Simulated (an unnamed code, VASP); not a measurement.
# Cross-check of Sn between VASP and the unnamed code, part 2 of 5

Aim: how closely do two programs agree when they are given the same cell, functional and k mesh? Of the first pair: The structure shown is the start of the unnamed-code relaxation below; VASP solves that cell, so the two are compared at the walk's first step.

VASP 6.6.1 and the unnamed code.

So far: The starting structure; the unnamed code: relaxation, r2SCAN.

## 3. VASP: single point, r2SCAN, start cell, pair 1

Level of this step: r2SCAN; plane waves and PAW (Sn_d) (VASP).

The same cell, functional, mesh and smearing now go to VASP, with its own data sets.

Lines of VASP's logs that name or quote its potential files are left out.

Contents of INCAR:

```
SYSTEM = Sn
PREC = Accurate
ENCUT = 440
EDIFF = 1E-06
NELM = 120
ISMEAR = 0
SIGMA = 0.015
LREAL = .FALSE.
ALGO = Normal
METAGGA = R2SCAN
LASPH = .TRUE.
NBANDS = 20
LORBIT = 11
LWAVE = .FALSE.
LCHARG = .FALSE.
ISIF = 2
ISYM = 2
GGA_COMPAT = .FALSE.
EFERMI = MIDGAP
LMIXTAU = .TRUE.
KPAR = 2
```

Contents of POSCAR:

```
Sn
1.0
    0.0541480000      3.2724030000      3.2724030000
    3.2724030000      0.0541480000      3.2724030000
    3.2724030000      3.2724030000      0.0541480000
Sn
2
Direct
    0.5007251149      0.5007251149      0.5007251149
    0.7492749608      0.7492749608      0.7492749608
```

Contents of KPOINTS:

```
Points of the shifted mesh
1728
Reciprocal
 0.0416666667  0.0416666667  0.0416666667 1
 0.0416666667  0.0416666667  0.1250000000 1
 0.0416666667  0.0416666667  0.2083333333 1
 0.0416666667  0.0416666667  0.2916666667 1
 0.0416666667  0.0416666667  0.3750000000 1
 0.0416666667  0.0416666667  0.4583333333 1
 0.0416666667  0.0416666667  0.5416666667 1
 0.0416666667  0.0416666667  0.6250000000 1
 0.0416666667  0.0416666667  0.7083333333 1
 0.0416666667  0.0416666667  0.7916666667 1
 0.0416666667  0.0416666667  0.8750000000 1
 0.0416666667  0.0416666667  0.9583333333 1
 0.0416666667  0.1250000000  0.0416666667 1
 0.0416666667  0.1250000000  0.1250000000 1
 0.0416666667  0.1250000000  0.2083333333 1
 0.0416666667  0.1250000000  0.2916666667 1
 0.0416666667  0.1250000000  0.3750000000 1
 0.0416666667  0.1250000000  0.4583333333 1
 0.0416666667  0.1250000000  0.5416666667 1
 0.0416666667  0.1250000000  0.6250000000 1
 0.0416666667  0.1250000000  0.7083333333 1
 0.0416666667  0.1250000000  0.7916666667 1
 0.0416666667  0.1250000000  0.8750000000 1
 0.0416666667  0.1250000000  0.9583333333 1
 0.0416666667  0.2083333333  0.0416666667 1
 0.0416666667  0.2083333333  0.1250000000 1
 0.0416666667  0.2083333333  0.2083333333 1
 0.0416666667  0.2083333333  0.2916666667 1
 0.0416666667  0.2083333333  0.3750000000 1
 0.0416666667  0.2083333333  0.4583333333 1
 0.0416666667  0.2083333333  0.5416666667 1
 0.0416666667  0.2083333333  0.6250000000 1
 0.0416666667  0.2083333333  0.7083333333 1
 0.0416666667  0.2083333333  0.7916666667 1
 0.0416666667  0.2083333333  0.8750000000 1
 0.0416666667  0.2083333333  0.9583333333 1
 0.0416666667  0.2916666667  0.0416666667 1
 0.0416666667  0.2916666667  0.1250000000 1
 0.0416666667  0.2916666667  0.2083333333 1
 0.0416666667  0.2916666667  0.2916666667 1
 0.0416666667  0.2916666667  0.3750000000 1
 0.0416666667  0.2916666667  0.4583333333 1
 0.0416666667  0.2916666667  0.5416666667 1
 0.0416666667  0.2916666667  0.6250000000 1
 0.0416666667  0.2916666667  0.7083333333 1
 0.0416666667  0.2916666667  0.7916666667 1
 0.0416666667  0.2916666667  0.8750000000 1
 0.0416666667  0.2916666667  0.9583333333 1
 0.0416666667  0.3750000000  0.0416666667 1
 0.0416666667  0.3750000000  0.1250000000 1
 0.0416666667  0.3750000000  0.2083333333 1
 0.0416666667  0.3750000000  0.2916666667 1
 0.0416666667  0.3750000000  0.3750000000 1
 0.0416666667  0.3750000000  0.4583333333 1
 0.0416666667  0.3750000000  0.5416666667 1
 0.0416666667  0.3750000000  0.6250000000 1
 0.0416666667  0.3750000000  0.7083333333 1
 0.0416666667  0.3750000000  0.7916666667 1
 0.0416666667  0.3750000000  0.8750000000 1
 0.0416666667  0.3750000000  0.9583333333 1
 0.0416666667  0.4583333333  0.0416666667 1
 0.0416666667  0.4583333333  0.1250000000 1
 0.0416666667  0.4583333333  0.2083333333 1
 0.0416666667  0.4583333333  0.2916666667 1
 0.0416666667  0.4583333333  0.3750000000 1
 0.0416666667  0.4583333333  0.4583333333 1
 0.0416666667  0.4583333333  0.5416666667 1
 0.0416666667  0.4583333333  0.6250000000 1
 0.0416666667  0.4583333333  0.7083333333 1
 0.0416666667  0.4583333333  0.7916666667 1
 0.0416666667  0.4583333333  0.8750000000 1
 0.0416666667  0.4583333333  0.9583333333 1
 0.0416666667  0.5416666667  0.0416666667 1
 0.0416666667  0.5416666667  0.1250000000 1
 0.0416666667  0.5416666667  0.2083333333 1
 0.0416666667  0.5416666667  0.2916666667 1
 0.0416666667  0.5416666667  0.3750000000 1
 0.0416666667  0.5416666667  0.4583333333 1
 0.0416666667  0.5416666667  0.5416666667 1
 0.0416666667  0.5416666667  0.6250000000 1
 0.0416666667  0.5416666667  0.7083333333 1
 0.0416666667  0.5416666667  0.7916666667 1
 0.0416666667  0.5416666667  0.8750000000 1
 0.0416666667  0.5416666667  0.9583333333 1
 0.0416666667  0.6250000000  0.0416666667 1
 0.0416666667  0.6250000000  0.1250000000 1
 0.0416666667  0.6250000000  0.2083333333 1
 0.0416666667  0.6250000000  0.2916666667 1
 0.0416666667  0.6250000000  0.3750000000 1
 0.0416666667  0.6250000000  0.4583333333 1
 0.0416666667  0.6250000000  0.5416666667 1
 0.0416666667  0.6250000000  0.6250000000 1
 0.0416666667  0.6250000000  0.7083333333 1
 0.0416666667  0.6250000000  0.7916666667 1
 0.0416666667  0.6250000000  0.8750000000 1
 0.0416666667  0.6250000000  0.9583333333 1
 0.0416666667  0.7083333333  0.0416666667 1
 0.0416666667  0.7083333333  0.1250000000 1
 0.0416666667  0.7083333333  0.2083333333 1
 0.0416666667  0.7083333333  0.2916666667 1
 0.0416666667  0.7083333333  0.3750000000 1
 0.0416666667  0.7083333333  0.4583333333 1
 0.0416666667  0.7083333333  0.5416666667 1
 0.0416666667  0.7083333333  0.6250000000 1
 0.0416666667  0.7083333333  0.7083333333 1
 0.0416666667  0.7083333333  0.7916666667 1
 0.0416666667  0.7083333333  0.8750000000 1
 0.0416666667  0.7083333333  0.9583333333 1
 0.0416666667  0.7916666667  0.0416666667 1
 0.0416666667  0.7916666667  0.1250000000 1
 0.0416666667  0.7916666667  0.2083333333 1
 0.0416666667  0.7916666667  0.2916666667 1
[... 1390 lines left out ...]
 0.8750000000  0.4583333333  0.1250000000 1
 0.8750000000  0.4583333333  0.2083333333 1
 0.8750000000  0.4583333333  0.2916666667 1
 0.8750000000  0.4583333333  0.3750000000 1
 0.8750000000  0.4583333333  0.4583333333 1
 0.8750000000  0.4583333333  0.5416666667 1
 0.8750000000  0.4583333333  0.6250000000 1
 0.8750000000  0.4583333333  0.7083333333 1
 0.8750000000  0.4583333333  0.7916666667 1
 0.8750000000  0.4583333333  0.8750000000 1
 0.8750000000  0.4583333333  0.9583333333 1
 0.8750000000  0.5416666667  0.0416666667 1
 0.8750000000  0.5416666667  0.1250000000 1
 0.8750000000  0.5416666667  0.2083333333 1
 0.8750000000  0.5416666667  0.2916666667 1
 0.8750000000  0.5416666667  0.3750000000 1
 0.8750000000  0.5416666667  0.4583333333 1
 0.8750000000  0.5416666667  0.5416666667 1
 0.8750000000  0.5416666667  0.6250000000 1
 0.8750000000  0.5416666667  0.7083333333 1
 0.8750000000  0.5416666667  0.7916666667 1
 0.8750000000  0.5416666667  0.8750000000 1
 0.8750000000  0.5416666667  0.9583333333 1
 0.8750000000  0.6250000000  0.0416666667 1
 0.8750000000  0.6250000000  0.1250000000 1
 0.8750000000  0.6250000000  0.2083333333 1
 0.8750000000  0.6250000000  0.2916666667 1
 0.8750000000  0.6250000000  0.3750000000 1
 0.8750000000  0.6250000000  0.4583333333 1
 0.8750000000  0.6250000000  0.5416666667 1
 0.8750000000  0.6250000000  0.6250000000 1
 0.8750000000  0.6250000000  0.7083333333 1
 0.8750000000  0.6250000000  0.7916666667 1
 0.8750000000  0.6250000000  0.8750000000 1
 0.8750000000  0.6250000000  0.9583333333 1
 0.8750000000  0.7083333333  0.0416666667 1
 0.8750000000  0.7083333333  0.1250000000 1
 0.8750000000  0.7083333333  0.2083333333 1
 0.8750000000  0.7083333333  0.2916666667 1
 0.8750000000  0.7083333333  0.3750000000 1
 0.8750000000  0.7083333333  0.4583333333 1
 0.8750000000  0.7083333333  0.5416666667 1
 0.8750000000  0.7083333333  0.6250000000 1
 0.8750000000  0.7083333333  0.7083333333 1
 0.8750000000  0.7083333333  0.7916666667 1
 0.8750000000  0.7083333333  0.8750000000 1
 0.8750000000  0.7083333333  0.9583333333 1
 0.8750000000  0.7916666667  0.0416666667 1
 0.8750000000  0.7916666667  0.1250000000 1
 0.8750000000  0.7916666667  0.2083333333 1
 0.8750000000  0.7916666667  0.2916666667 1
 0.8750000000  0.7916666667  0.3750000000 1
 0.8750000000  0.7916666667  0.4583333333 1
 0.8750000000  0.7916666667  0.5416666667 1
 0.8750000000  0.7916666667  0.6250000000 1
 0.8750000000  0.7916666667  0.7083333333 1
 0.8750000000  0.7916666667  0.7916666667 1
 0.8750000000  0.7916666667  0.8750000000 1
 0.8750000000  0.7916666667  0.9583333333 1
 0.8750000000  0.8750000000  0.0416666667 1
 0.8750000000  0.8750000000  0.1250000000 1
 0.8750000000  0.8750000000  0.2083333333 1
 0.8750000000  0.8750000000  0.2916666667 1
 0.8750000000  0.8750000000  0.3750000000 1
 0.8750000000  0.8750000000  0.4583333333 1
 0.8750000000  0.8750000000  0.5416666667 1
 0.8750000000  0.8750000000  0.6250000000 1
 0.8750000000  0.8750000000  0.7083333333 1
 0.8750000000  0.8750000000  0.7916666667 1
 0.8750000000  0.8750000000  0.8750000000 1
 0.8750000000  0.8750000000  0.9583333333 1
 0.8750000000  0.9583333333  0.0416666667 1
 0.8750000000  0.9583333333  0.1250000000 1
 0.8750000000  0.9583333333  0.2083333333 1
 0.8750000000  0.9583333333  0.2916666667 1
 0.8750000000  0.9583333333  0.3750000000 1
 0.8750000000  0.9583333333  0.4583333333 1
 0.8750000000  0.9583333333  0.5416666667 1
 0.8750000000  0.9583333333  0.6250000000 1
 0.8750000000  0.9583333333  0.7083333333 1
 0.8750000000  0.9583333333  0.7916666667 1
 0.8750000000  0.9583333333  0.8750000000 1
 0.8750000000  0.9583333333  0.9583333333 1
 0.9583333333  0.0416666667  0.0416666667 1
 0.9583333333  0.0416666667  0.1250000000 1
 0.9583333333  0.0416666667  0.2083333333 1
 0.9583333333  0.0416666667  0.2916666667 1
 0.9583333333  0.0416666667  0.3750000000 1
 0.9583333333  0.0416666667  0.4583333333 1
 0.9583333333  0.0416666667  0.5416666667 1
 0.9583333333  0.0416666667  0.6250000000 1
 0.9583333333  0.0416666667  0.7083333333 1
 0.9583333333  0.0416666667  0.7916666667 1
 0.9583333333  0.0416666667  0.8750000000 1
 0.9583333333  0.0416666667  0.9583333333 1
 0.9583333333  0.1250000000  0.0416666667 1
 0.9583333333  0.1250000000  0.1250000000 1
 0.9583333333  0.1250000000  0.2083333333 1
 0.9583333333  0.1250000000  0.2916666667 1
 0.9583333333  0.1250000000  0.3750000000 1
 0.9583333333  0.1250000000  0.4583333333 1
 0.9583333333  0.1250000000  0.5416666667 1
 0.9583333333  0.1250000000  0.6250000000 1
 0.9583333333  0.1250000000  0.7083333333 1
 0.9583333333  0.1250000000  0.7916666667 1
 0.9583333333  0.1250000000  0.8750000000 1
 0.9583333333  0.1250000000  0.9583333333 1
 0.9583333333  0.2083333333  0.0416666667 1
 0.9583333333  0.2083333333  0.1250000000 1
 0.9583333333  0.2083333333  0.2083333333 1
 0.9583333333  0.2083333333  0.2916666667 1
 0.9583333333  0.2083333333  0.3750000000 1
 0.9583333333  0.2083333333  0.4583333333 1
 0.9583333333  0.2083333333  0.5416666667 1
 0.9583333333  0.2083333333  0.6250000000 1
 0.9583333333  0.2083333333  0.7083333333 1
 0.9583333333  0.2083333333  0.7916666667 1
 0.9583333333  0.2083333333  0.8750000000 1
 0.9583333333  0.2083333333  0.9583333333 1
 0.9583333333  0.2916666667  0.0416666667 1
 0.9583333333  0.2916666667  0.1250000000 1
 0.9583333333  0.2916666667  0.2083333333 1
 0.9583333333  0.2916666667  0.2916666667 1
 0.9583333333  0.2916666667  0.3750000000 1
 0.9583333333  0.2916666667  0.4583333333 1
 0.9583333333  0.2916666667  0.5416666667 1
 0.9583333333  0.2916666667  0.6250000000 1
 0.9583333333  0.2916666667  0.7083333333 1
 0.9583333333  0.2916666667  0.7916666667 1
 0.9583333333  0.2916666667  0.8750000000 1
 0.9583333333  0.2916666667  0.9583333333 1
 0.9583333333  0.3750000000  0.0416666667 1
 0.9583333333  0.3750000000  0.1250000000 1
 0.9583333333  0.3750000000  0.2083333333 1
 0.9583333333  0.3750000000  0.2916666667 1
 0.9583333333  0.3750000000  0.3750000000 1
 0.9583333333  0.3750000000  0.4583333333 1
 0.9583333333  0.3750000000  0.5416666667 1
 0.9583333333  0.3750000000  0.6250000000 1
 0.9583333333  0.3750000000  0.7083333333 1
 0.9583333333  0.3750000000  0.7916666667 1
 0.9583333333  0.3750000000  0.8750000000 1
 0.9583333333  0.3750000000  0.9583333333 1
 0.9583333333  0.4583333333  0.0416666667 1
 0.9583333333  0.4583333333  0.1250000000 1
 0.9583333333  0.4583333333  0.2083333333 1
 0.9583333333  0.4583333333  0.2916666667 1
 0.9583333333  0.4583333333  0.3750000000 1
 0.9583333333  0.4583333333  0.4583333333 1
 0.9583333333  0.4583333333  0.5416666667 1
 0.9583333333  0.4583333333  0.6250000000 1
 0.9583333333  0.4583333333  0.7083333333 1
 0.9583333333  0.4583333333  0.7916666667 1
 0.9583333333  0.4583333333  0.8750000000 1
 0.9583333333  0.4583333333  0.9583333333 1
 0.9583333333  0.5416666667  0.0416666667 1
 0.9583333333  0.5416666667  0.1250000000 1
 0.9583333333  0.5416666667  0.2083333333 1
 0.9583333333  0.5416666667  0.2916666667 1
 0.9583333333  0.5416666667  0.3750000000 1
 0.9583333333  0.5416666667  0.4583333333 1
 0.9583333333  0.5416666667  0.5416666667 1
 0.9583333333  0.5416666667  0.6250000000 1
 0.9583333333  0.5416666667  0.7083333333 1
 0.9583333333  0.5416666667  0.7916666667 1
 0.9583333333  0.5416666667  0.8750000000 1
 0.9583333333  0.5416666667  0.9583333333 1
 0.9583333333  0.6250000000  0.0416666667 1
 0.9583333333  0.6250000000  0.1250000000 1
 0.9583333333  0.6250000000  0.2083333333 1
 0.9583333333  0.6250000000  0.2916666667 1
 0.9583333333  0.6250000000  0.3750000000 1
 0.9583333333  0.6250000000  0.4583333333 1
 0.9583333333  0.6250000000  0.5416666667 1
 0.9583333333  0.6250000000  0.6250000000 1
 0.9583333333  0.6250000000  0.7083333333 1
 0.9583333333  0.6250000000  0.7916666667 1
 0.9583333333  0.6250000000  0.8750000000 1
 0.9583333333  0.6250000000  0.9583333333 1
 0.9583333333  0.7083333333  0.0416666667 1
 0.9583333333  0.7083333333  0.1250000000 1
 0.9583333333  0.7083333333  0.2083333333 1
 0.9583333333  0.7083333333  0.2916666667 1
 0.9583333333  0.7083333333  0.3750000000 1
 0.9583333333  0.7083333333  0.4583333333 1
 0.9583333333  0.7083333333  0.5416666667 1
 0.9583333333  0.7083333333  0.6250000000 1
 0.9583333333  0.7083333333  0.7083333333 1
 0.9583333333  0.7083333333  0.7916666667 1
 0.9583333333  0.7083333333  0.8750000000 1
 0.9583333333  0.7083333333  0.9583333333 1
 0.9583333333  0.7916666667  0.0416666667 1
 0.9583333333  0.7916666667  0.1250000000 1
 0.9583333333  0.7916666667  0.2083333333 1
 0.9583333333  0.7916666667  0.2916666667 1
 0.9583333333  0.7916666667  0.3750000000 1
 0.9583333333  0.7916666667  0.4583333333 1
 0.9583333333  0.7916666667  0.5416666667 1
 0.9583333333  0.7916666667  0.6250000000 1
 0.9583333333  0.7916666667  0.7083333333 1
 0.9583333333  0.7916666667  0.7916666667 1
 0.9583333333  0.7916666667  0.8750000000 1
 0.9583333333  0.7916666667  0.9583333333 1
 0.9583333333  0.8750000000  0.0416666667 1
 0.9583333333  0.8750000000  0.1250000000 1
 0.9583333333  0.8750000000  0.2083333333 1
 0.9583333333  0.8750000000  0.2916666667 1
 0.9583333333  0.8750000000  0.3750000000 1
 0.9583333333  0.8750000000  0.4583333333 1
 0.9583333333  0.8750000000  0.5416666667 1
 0.9583333333  0.8750000000  0.6250000000 1
 0.9583333333  0.8750000000  0.7083333333 1
 0.9583333333  0.8750000000  0.7916666667 1
 0.9583333333  0.8750000000  0.8750000000 1
 0.9583333333  0.8750000000  0.9583333333 1
 0.9583333333  0.9583333333  0.0416666667 1
 0.9583333333  0.9583333333  0.1250000000 1
 0.9583333333  0.9583333333  0.2083333333 1
 0.9583333333  0.9583333333  0.2916666667 1
 0.9583333333  0.9583333333  0.3750000000 1
 0.9583333333  0.9583333333  0.4583333333 1
 0.9583333333  0.9583333333  0.5416666667 1
 0.9583333333  0.9583333333  0.6250000000 1
 0.9583333333  0.9583333333  0.7083333333 1
 0.9583333333  0.9583333333  0.7916666667 1
 0.9583333333  0.9583333333  0.8750000000 1
 0.9583333333  0.9583333333  0.9583333333 1
```

Potentials, in the order of the species: Sn_d (PBE family, release 64).

Launch:

```sh
$ mpirun -np 2 vasp_std
```

What it wrote:

```text
[banner, memory and clock lines left out]
running    2 mpi-ranks, on    1 nodes
 distrk:  each k-point on    1 cores,    2 groups
 distr:  one band on    1 cores,    1 groups

 POSCAR found type information on POSCAR Sn
 POSCAR found :  1 types and       2 ions
|                                                                             |
|               ----> ADVICE to this user running VASP <----                  |
|                                                                             |
|     You enforced a specific xc type in the INCAR file but a different       |
|     [... a line on the potential file left out ...]
|     I HOPE YOU KNOW WHAT YOU ARE DOING!                                     |
|                                                                             |

 LDA part: xc-table for (None), standard interpolation
 POSCAR, INCAR and KPOINTS ok, starting setup
 FFT: planning ... GRIDC
 FFT: planning ... GRID_SOFT
 FFT: planning ... GRID
 WAVECAR not read
 entering main loop
       N       E                     dE             d eps       ncg     rms          rms(c)
DAV:   1     0.173731057690E+03    0.17373E+03   -0.14263E+04 69720   0.191E+03
DAV:   2    -0.305231672911E+02   -0.20425E+03   -0.20059E+03 69348   0.428E+02
DAV:   3    -0.529488330384E+02   -0.22426E+02   -0.22308E+02 79076   0.142E+02
DAV:   4    -0.536652738652E+02   -0.71644E+00   -0.71615E+00 78356   0.289E+01
DAV:   5    -0.536924212041E+02   -0.27147E-01   -0.27147E-01 99156   0.532E+00    0.492E+00
DAV:   6    -0.496191851517E+02    0.40732E+01   -0.13243E+00 74060   0.194E+01    0.235E+00
DAV:   7    -0.489911034620E+02    0.62808E+00   -0.46493E-01 72072   0.803E+00    0.898E-01
DAV:   8    -0.495507675799E+02   -0.55966E+00   -0.35863E-01 69216   0.542E+00    0.380E-01
DAV:   9    -0.494666394334E+02    0.84128E-01   -0.24519E-02 77420   0.133E+00    0.244E-01
DAV:  10    -0.494653155203E+02    0.13239E-02   -0.53288E-03 71356   0.704E-01    0.201E-01
DAV:  11    -0.494681686231E+02   -0.28531E-02   -0.58759E-03 70640   0.759E-01    0.314E-02
DAV:  12    -0.494743290802E+02   -0.61605E-02   -0.21642E-03 69900   0.531E-01    0.219E-02
DAV:  13    -0.494750956782E+02   -0.76660E-03   -0.19259E-04 79504   0.124E-01    0.123E-02
DAV:  14    -0.494757528785E+02   -0.65720E-03   -0.19763E-04 69704   0.150E-01    0.376E-03
DAV:  15    -0.494757852435E+02   -0.32365E-04   -0.23886E-05 72532   0.511E-02    0.368E-03
DAV:  16    -0.494757872149E+02   -0.19715E-05   -0.46390E-06 59532   0.252E-02    0.240E-03
DAV:  17    -0.494757901817E+02   -0.29667E-05   -0.22241E-06 57300   0.145E-02    0.896E-04
DAV:  18    -0.494757911591E+02   -0.97745E-06   -0.50998E-07 56672   0.848E-03
   1 F= -.49475791E+02 E0= -.49475791E+02  d E =-.141895E-36
```

(Part 2 of 5 ends here.)

[Lines on the potential files, build, host, timing and source positions are cut from VASP's logs without a mark.]

[Logs are printed without paths, hosts, clocks, repeated set-up lines and the standing remarks that a program may print on its own settings, such as how far it seeks lower states.]

[Hosts, paths, dates, database ids (printed as entryN), source tags and the programs' standing remarks are cut or masked in the printed files.]

[VASP runs that did not converge can be left out without a line of their own.]
